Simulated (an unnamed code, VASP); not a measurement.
# InF3 in two plane-wave programs, part 2 of 2

One calculation is typed for both programs; each brings its own data sets. How far apart do they land? The cell is taken from a series of runs on this material, whose earlier steps may have relaxed, scaled, displaced or heated it; both programs get it as it stands.

VASP 6.6.1 and the unnamed code.

So far. Step 2 (VASP: single point, HSE06): The run ends at a pressure of 4.58 GPa, with forces up to 0.21 eV/Å.

**3. The unnamed code: single point, HSE06**

Level of this step: the unnamed code beside VASP: Kohn-Sham DFT, plane waves, HSE06 (unnamed code).

The unnamed code runs on its PAW soft_1 files.

The same cell, functional and mesh now go to the unnamed code, which takes its cutoff from its data sets.

Input file input.yaml:

```yaml
crystal:
  lattice:
    - [2.70515, 1.5618190807, 4.7925]
    - [-2.70515, 1.5618190807, 4.7925]
    - [0.0, -3.1236381614, 4.7925]
  atoms:
    - { symbol: In, position: [0.0, 0.0, 0.0] }
    - { symbol: In, position: [0.5, 0.5, 0.5] }
    - { symbol: F, position: [0.8584, 0.6416, 0.25] }
    - { symbol: F, position: [0.25, 0.8584, 0.6416] }
    - { symbol: F, position: [0.6416, 0.25, 0.8584] }
    - { symbol: F, position: [0.1416, 0.3584, 0.75] }
    - { symbol: F, position: [0.75, 0.1416, 0.3584] }
    - { symbol: F, position: [0.3584, 0.75, 0.1416] }
kpoints:
  mp_grid: { grid: [4, 4, 4] }
  band_path:
    path:
      - [0.0, 0.0, 0.0]
      - [0.5, 0.5, 0.5]
      - [0.76253126, 0.23746874, 0.5]
      - [0.5, -0.23746874, 0.23746874]
      - [0.5, 0.0, 0.0]
      - [0.36873437, -0.36873437, 0.0]
      - [0.63126563, 0.0, 0.36873437]
      - [0.5, 0.0, 0.5]
    npoints: 1
hamiltonian:
  xc: hse06
  pseudopotentials: { kind: paw, paw: { folder: soft_1 } }
scf:
  occupations: { method: fixed }
  n_extra_bands: 6
output:
  eigenvalues: true
  write_density: true
  write_potential: true
  elf: true
  volumetric_format: npy
```

Started as:

```console
$ dft run input.yaml --threads 4 --pin off --max-ram 138240MiB --backend cuda --events-out ev --progress --plain --runs-dir out --devices 1 --max-vram 26GiB
```

Numbers of over 12 decimals in the logs are rounded to 6 here.

Output:

```text
scf.n_extra_bands = 6 over 34 filled bands (N_el = 68.0): the run solves 40 bands
GPUs: using 1 of 1 available (devices: 1).
Engine: dft, x86_64-unknown-linux-gnu
Pseudopotentials: kind: paw
Pseudopotential: In, paw, valence charge 13, recommended cutoff 420 eV (normal), soft_1/In.paw
Pseudopotential: F, paw, valence charge 7, recommended cutoff 420 eV (normal), soft_1/F.paw
Functional definition: HSE06
  parameter a = 0.25
  parameter omega = 0.11/bohr
  exchange = pbe_x - a*pbe_x_sr(omega) + a*exact_x_sr(omega)
  correlation = pbe_c
davidson cushion auto → on  (no smearing: the cushion is to keep the highest requested band from converging to the state above it; pin scf.eigensolver.cushion to override)
device memory: the entry about to start is reckoned to put 2.9 GiB on a device that reports 57.3 GiB free (of which the cap on the GPU budget leaves the run 26.0 GiB)
GPU FFT provider: cuFFT
GPU libraries: cuBLAS 13.8.2, cuFFT 12.4.0, cuSOLVER 12.3.4
Crystal: 8 atoms, lattice volume = 121.489 Å³
Basis set: ecut = 420 eV, 2351 PW (Γ)
Bands: 40, of which v1, the nominal top of the filled ones, is band 34 counted from 1 (33 counted from 0)
Symmetry: 12 space group operations
Space group: R-3c (ITA 167), of the structure as read, at distance tolerance 5.0e-5 Å
k-points: 13 of 64
Non-local potential: In, projectors of the file, l = 0: 2, l = 1: 2, l = 2: 2, l = 3: 1
Non-local potential: F, projectors of the file, l = 0: 2, l = 1: 2, l = 2: 1
PAW form: soft (Blöchl's): semilocal exchange-correlation on the pseudo side does not see the compensation charge
PAW frozen core: In, regenerated for the run's functional, and the local potential with it (the file was generated under x = pbe(κ = 0.804, μ = 0.219515), c = pbe(β = 0.066725))
PAW frozen core: F, regenerated for the run's functional, and the local potential with it (the file was generated under x = pbe(κ = 0.804, μ = 0.219515), c = pbe(β = 0.066725))
PAW one-centre angular grid: In, 590 points (default); XC on 64 Gauss nodes
PAW one-centre angular grid: F, 110 points (default); XC on 64 Gauss nodes
Initial density: superposition of atomic densities (chi_scale 0.1, normalization cell, long waves kept (reshape's long-wave potential 0.04 eV rms))
Initial wavefunctions: pseudopotential atomic-orbital guess
GPU buffer pool allocated for 64000 grid points (all kernels)
GPU transforms: local potential and band sums: pruned to the plane-wave sphere, on 40×40×40
Functional: x = pbe(κ = 0.804, μ = 0.219515), c = pbe(β = 0.066725), warm-up for x = pbe(κ = 0.804, μ = 0.219515) + 0.25 (exact − pbe) at short range (hse, ω = 0.207870 Å⁻¹), c = pbe(β = 0.066725); HSE06 as pw.x's `hse` composes it (authors' and Libxc's form: `xc: wpbeh`)
SCF iter   1: F=—  HF=-16052.664832 eV  |F-HF|=—  |Δ(HF+E_count)|=         —  Δρ=9.82e-2  dr2=8.58e0  ethr=1.00e-1  ⟨swp⟩=4.5  Hψ=1615  notcnv=0
preconditioner: auto → none  [insulator: Δε(μ)=3.433 eV  Ē_g=18.221 eV  n_scr=26 (ndim 8)  ℏωp=27.8 eV  f_vac=0.163]
SCF iter   2: F=—  HF=-16049.490714 eV  |F-HF|=—  |Δ(HF+E_count)|=    3.17e0  Δρ=3.40e-2  dr2=9.98e-1  ethr=1.26e-2  ⟨swp⟩=4.5  Hψ=1502  notcnv=0  defer=2
SCF iter   3: F=—  HF=-16049.223056 eV  |F-HF|=—  |Δ(HF+E_count)|=   2.68e-1  Δρ=1.52e-2  dr2=1.24e-1  ethr=1.47e-3  ⟨swp⟩=3.7  Hψ=1492  notcnv=0  defer=3
SCF iter   4: F=—  HF=-16049.191507 eV  |F-HF|=—  |Δ(HF+E_count)|=   3.15e-2  Δρ=5.84e-3  dr2=2.70e-2  ethr=1.83e-4  ⟨swp⟩=3.2  Hψ=1207  notcnv=0
iter 5 solved again at ethr=1.64e-6 eV; its pass at ethr=3.96e-5 eV (dr2=1.12e-3 eV) is discarded
SCF iter   5: F=-16049.185917 eV  HF=-16049.186110 eV  |F-HF|=1.93e-4  |Δ(HF+E_count)|=   5.40e-3  Δρ=1.20e-3  dr2=1.10e-3  ethr=1.64e-6  ⟨swp⟩=3.3  Hψ=2697  notcnv=0
SCF 1 stopped early in 5 iterations: F = -16049.185917 eV  dr2 = 1.10e-3
  greatest PAW one-centre occupation: 0.992 electrons in one spin orbital (limit 2), on the In atom at site 0 (counted from 0), in its partial waves of l = 2
device memory: the entry about to start is reckoned to put 3.6 GiB on a device that reports 57.3 GiB free (of which the cap on the GPU budget leaves the run 26.0 GiB)
GPU FFT provider: cuFFT
GPU libraries: cuBLAS 13.8.2, cuFFT 12.4.0, cuSOLVER 12.3.4
Initial density: handed on by an earlier stage of this run
Initial wavefunctions: those handed on with the density
GPU buffer pool allocated for 64000 grid points (all kernels)
GPU transforms: local potential and band sums: pruned to the plane-wave sphere, on 40×40×40
Functional: x = pbe(κ = 0.804, μ = 0.219515) + 0.25 (exact − pbe) at short range (hse, ω = 0.207870 Å⁻¹), c = pbe(β = 0.066725); HSE06 as pw.x's `hse` composes it (authors' and Libxc's form: `xc: wpbeh`)
Exchange kernel: α = 0.2500, screened, ω = 0.2079 Å⁻¹, Wigner–Seitz truncation, v(0) = 1046.0441 eV·Å³, q-mesh 4×4×4, nearest image of the exchange supercell L = 21.64 Å, pair-density grid 24×24×24, without the augmentation charges, whose exchange is taken in its separable form by FFT convolution over the k-point mesh (sized by the pseudopotential files, 30×30×36 at the most), smooth part of the exact exchange by density-matrix convolution in up to 3.06 GiB of GPU memory as planned if the GPU has room (build and FFT work areas not counted)
Frozen-core exchange: fock
SCF iter   1: F=—  HF=-16056.301365 eV  |F-HF|=—  |Δ(HF+E_count)|=         —  Δρ=1.02e-2  dr2=1.22e-1  ethr=1.61e-5  ⟨swp⟩=7.7  Hψ=2432  notcnv=0
preconditioner: auto → none  [insulator: Δε(μ)=6.635 eV  Ē_g=20.467 eV  n_scr=26 (ndim 8)  ℏωp=27.8 eV  f_vac=0.236]
SCF iter   2: F=—  HF=-16056.267500 eV  |F-HF|=—  |Δ(HF+E_count)|=   3.39e-2  Δρ=3.24e-3  dr2=8.45e-3  ethr=1.61e-5  ⟨swp⟩=4.0  Hψ=1877  notcnv=0
SCF iter   3: F=—  HF=-16056.290117 eV  |F-HF|=—  |Δ(HF+E_count)|=   2.26e-2  Δρ=1.02e-3  dr2=1.11e-3  ethr=7.58e-6  ⟨swp⟩=4.0  Hψ=1419  notcnv=0
SCF iter   4: F=-16056.289826 eV  HF=-16056.289828 eV  |F-HF|=2.28e-6  |Δ(HF+E_count)|=   2.89e-4  Δρ=8.59e-5  dr2=2.32e-5  ethr=1.36e-6  ⟨swp⟩=3.0  Hψ=1316  notcnv=0
SCF 2 stopped early in 4 iterations: F = -16056.289826 eV  dr2 = 2.32e-5
  greatest PAW one-centre occupation: 0.993 electrons in one spin orbital (limit 2), on the In atom at site 1 (counted from 0), in its partial waves of l = 2
hybrid outer 1: dexx = +2.773e-2 eV, tail = 1.11e-4 eV
GPU FFT provider: cuFFT
GPU libraries: cuBLAS 13.8.2, cuFFT 12.4.0, cuSOLVER 12.3.4
GPU buffer pool allocated for 64000 grid points (all kernels)
GPU transforms: local potential and band sums: pruned to the plane-wave sphere, on 40×40×40
Exchange kernel: α = 0.2500, screened, ω = 0.2079 Å⁻¹, Wigner–Seitz truncation, v(0) = 1046.0441 eV·Å³, q-mesh 4×4×4, nearest image of the exchange supercell L = 21.64 Å, pair-density grid 24×24×24, without the augmentation charges, whose exchange is taken in its separable form by FFT convolution over the k-point mesh (sized by the pseudopotential files, 30×30×36 at the most), smooth part of the exact exchange by density-matrix convolution in up to 3.06 GiB of GPU memory as planned if the GPU has room (build and FFT work areas not counted)
Frozen-core exchange: fock
SCF iter   1: F=—  HF=-16056.289890 eV  |F-HF|=—  |Δ(HF+E_count)|=         —  Δρ=8.53e-5  dr2=8.04e-6  ethr=8.14e-7  ⟨swp⟩=3.7  Hψ=1197  notcnv=0
preconditioner: auto → none  [insulator: Δε(μ)=6.577 eV  Ē_g=20.416 eV  n_scr=26 (ndim 8)  ℏωp=27.8 eV  f_vac=0.249]
iter 2 solved again at ethr=3.99e-10 eV; its pass at ethr=1.06e-8 eV (dr2=2.71e-7 eV) is discarded
SCF iter   2: F=—  HF=-16056.289889 eV  |F-HF|=—  |Δ(HF+E_count)|=   1.73e-6  Δρ=2.11e-5  dr2=5.57e-7  ethr=3.99e-10  ⟨swp⟩=3.0  Hψ=2812  notcnv=0
SCF iter   3: F=-16056.289890 eV  HF=-16056.289890 eV  |F-HF|=2.90e-8  |Δ(HF+E_count)|=   1.78e-6  Δρ=1.05e-5  dr2=6.19e-8  ethr=3.93e-10  ⟨swp⟩=5.6  Hψ=1748  notcnv=0  defer=8
SCF 3 converged in 3 iterations: F = -16056.289890 eV  dr2 = 6.19e-8
hybrid outer 2: dexx = +2.408e-6 eV, tail = 1.53e-7 eV, Δε = 3.08e-3 eV (about 1.55e-4 eV left of the loop's levels)
device memory: the entry about to start is reckoned to put 0.8 GiB on a device that reports 65.0 GiB free (of which the cap on the GPU budget leaves the run 26.0 GiB)
NSCF: frozen V_eff on 8 k-points
hybrid SCF converged: 2 outer / 7 inner (+5 warm-up), last move |dexx| = 2.41e-6 eV, tail = 1.53e-7 eV
Stability not checked: this state was not tested for a lower state beside it, because the functional holds exact exchange (a hybrid, or Hartree-Fock), whose exchange loop this test does not read (fock_operator; see scf.lower_state_search)
Free energy (F): -16056.289891 eV
Frozen-core exchange: fock
Harris-Foulkes:  -16056.289891 eV  (|F-HF|=2.90e-8)
Internal energy: -16056.289891 eV  (E = F + TS)
E sigma→0 (E₀):  -16056.289891 eV
Fermi energy:    -0.430993 eV
--- Per-component energies (eV) ---
  E_band       = -566.695749
  E_kinetic    = 1639.536954
  E_local      = -6681.875144  (includes V_loc(G=0)·N_el)
  E_nonlocal   = 1176.245856
  E_hartree    = 2618.173901
  E_xc         = -591.745159
  E_vxc        = -606.075462  (∫ρ·V_xc dr)
  E_exx        = -225.899985  (= α·E_x^exact, valence–valence)
  E_paw        = -9598.532153  (= ΣΔE_a)
  E_vpaw       = -879.071424  (= ΣTr[D̂ρ^β])
  E_aug_tail   = 0.005255  (compensation charges beyond the density's cutoff)
  E_ewald      = -4393.040685
  E_core_change = 0.841268  (= ΣΔE_core)
  E_smearing   = -0.000000  (= −TS)
  E_closure    = -0.000000  (closes the sum)
  Σ components = -16056.289891   (vs F -16056.289891, Δ=1.82e-12)
--- Band table (eV; the first three rows and the last of 13) ---
  k-point 0: bands = [... 30 lower, -0.7752, -0.7752, -0.4392, -0.4392, 6.1452, 12.6127, 12.8669, 13.4520, ... 2 higher]
  k-point 1: bands = [... 30 lower, -0.8544, -0.8064, -0.7283, -0.6714, 7.0035, 11.0932, 12.8734, 13.4237, ... 2 higher]
  k-point 2: bands = [... 30 lower, -0.9761, -0.9761, -0.8520, -0.8520, 8.9318, 8.9318, 13.0772, 13.0772, ... 2 higher]
  k-point 12: bands = [... 30 lower, -0.8933, -0.8933, -0.8933, -0.8933, 8.8200, 8.8200, 13.6325, 13.6325, ... 2 higher]
```

It took 19 s on 1 × NVIDIA H100 80GB HBM3 (shared by up to 3 runs) with 4 threads of AMD EPYC 7R13 (Zen 3), shared host; peak memory 1.4 GiB.

**4. Comparison**

Known differences besides the potentials themselves: exact exchange at q = 0 is treated differently, which shows on coarse meshes; VASP keeps PBE cores, the unnamed code makes them for the functional; fixed occupations in the unnamed code, narrow Gaussian smearing in VASP; the cutoff is 420 eV in the unnamed code and 520 eV in VASP; VASP takes a coarser grid for exact exchange (PRECFOCK = Fast). Total energies have different zeros and are not compared.

The two programs side by side:

```
              quantity  unnamed  VASP  difference
gap on the k mesh (eV)   6.576  6.545      +0.031
```

A gap on the mesh is an upper bound, since the band edges may lie between its points.

**5. Results**

```json
{
  "difference in gap on the k mesh (single point, HSE06)": "0.031 eV"
}
```

In words: The difference in gap on the k mesh is 0.031 eV (single point, HSE06), within the 0.08 eV picked in this series as the mark of a large difference. Such differences can come from data sets, numerical settings and the points named under the comparisons, not from the functional's error against experiment.

[Lines on the potential files, build, host, timing and source positions are cut from VASP's logs without a mark.]

[Logs are printed without paths, hosts, clocks, repeated set-up lines and the standing remarks that a program may print on its own settings, such as how far it seeks lower states.]

[Hosts, paths, dates, database ids (printed as entryN), source tags and the programs' standing remarks are cut or masked in the printed files.]

[VASP runs that did not converge can be left out without a line of their own.]
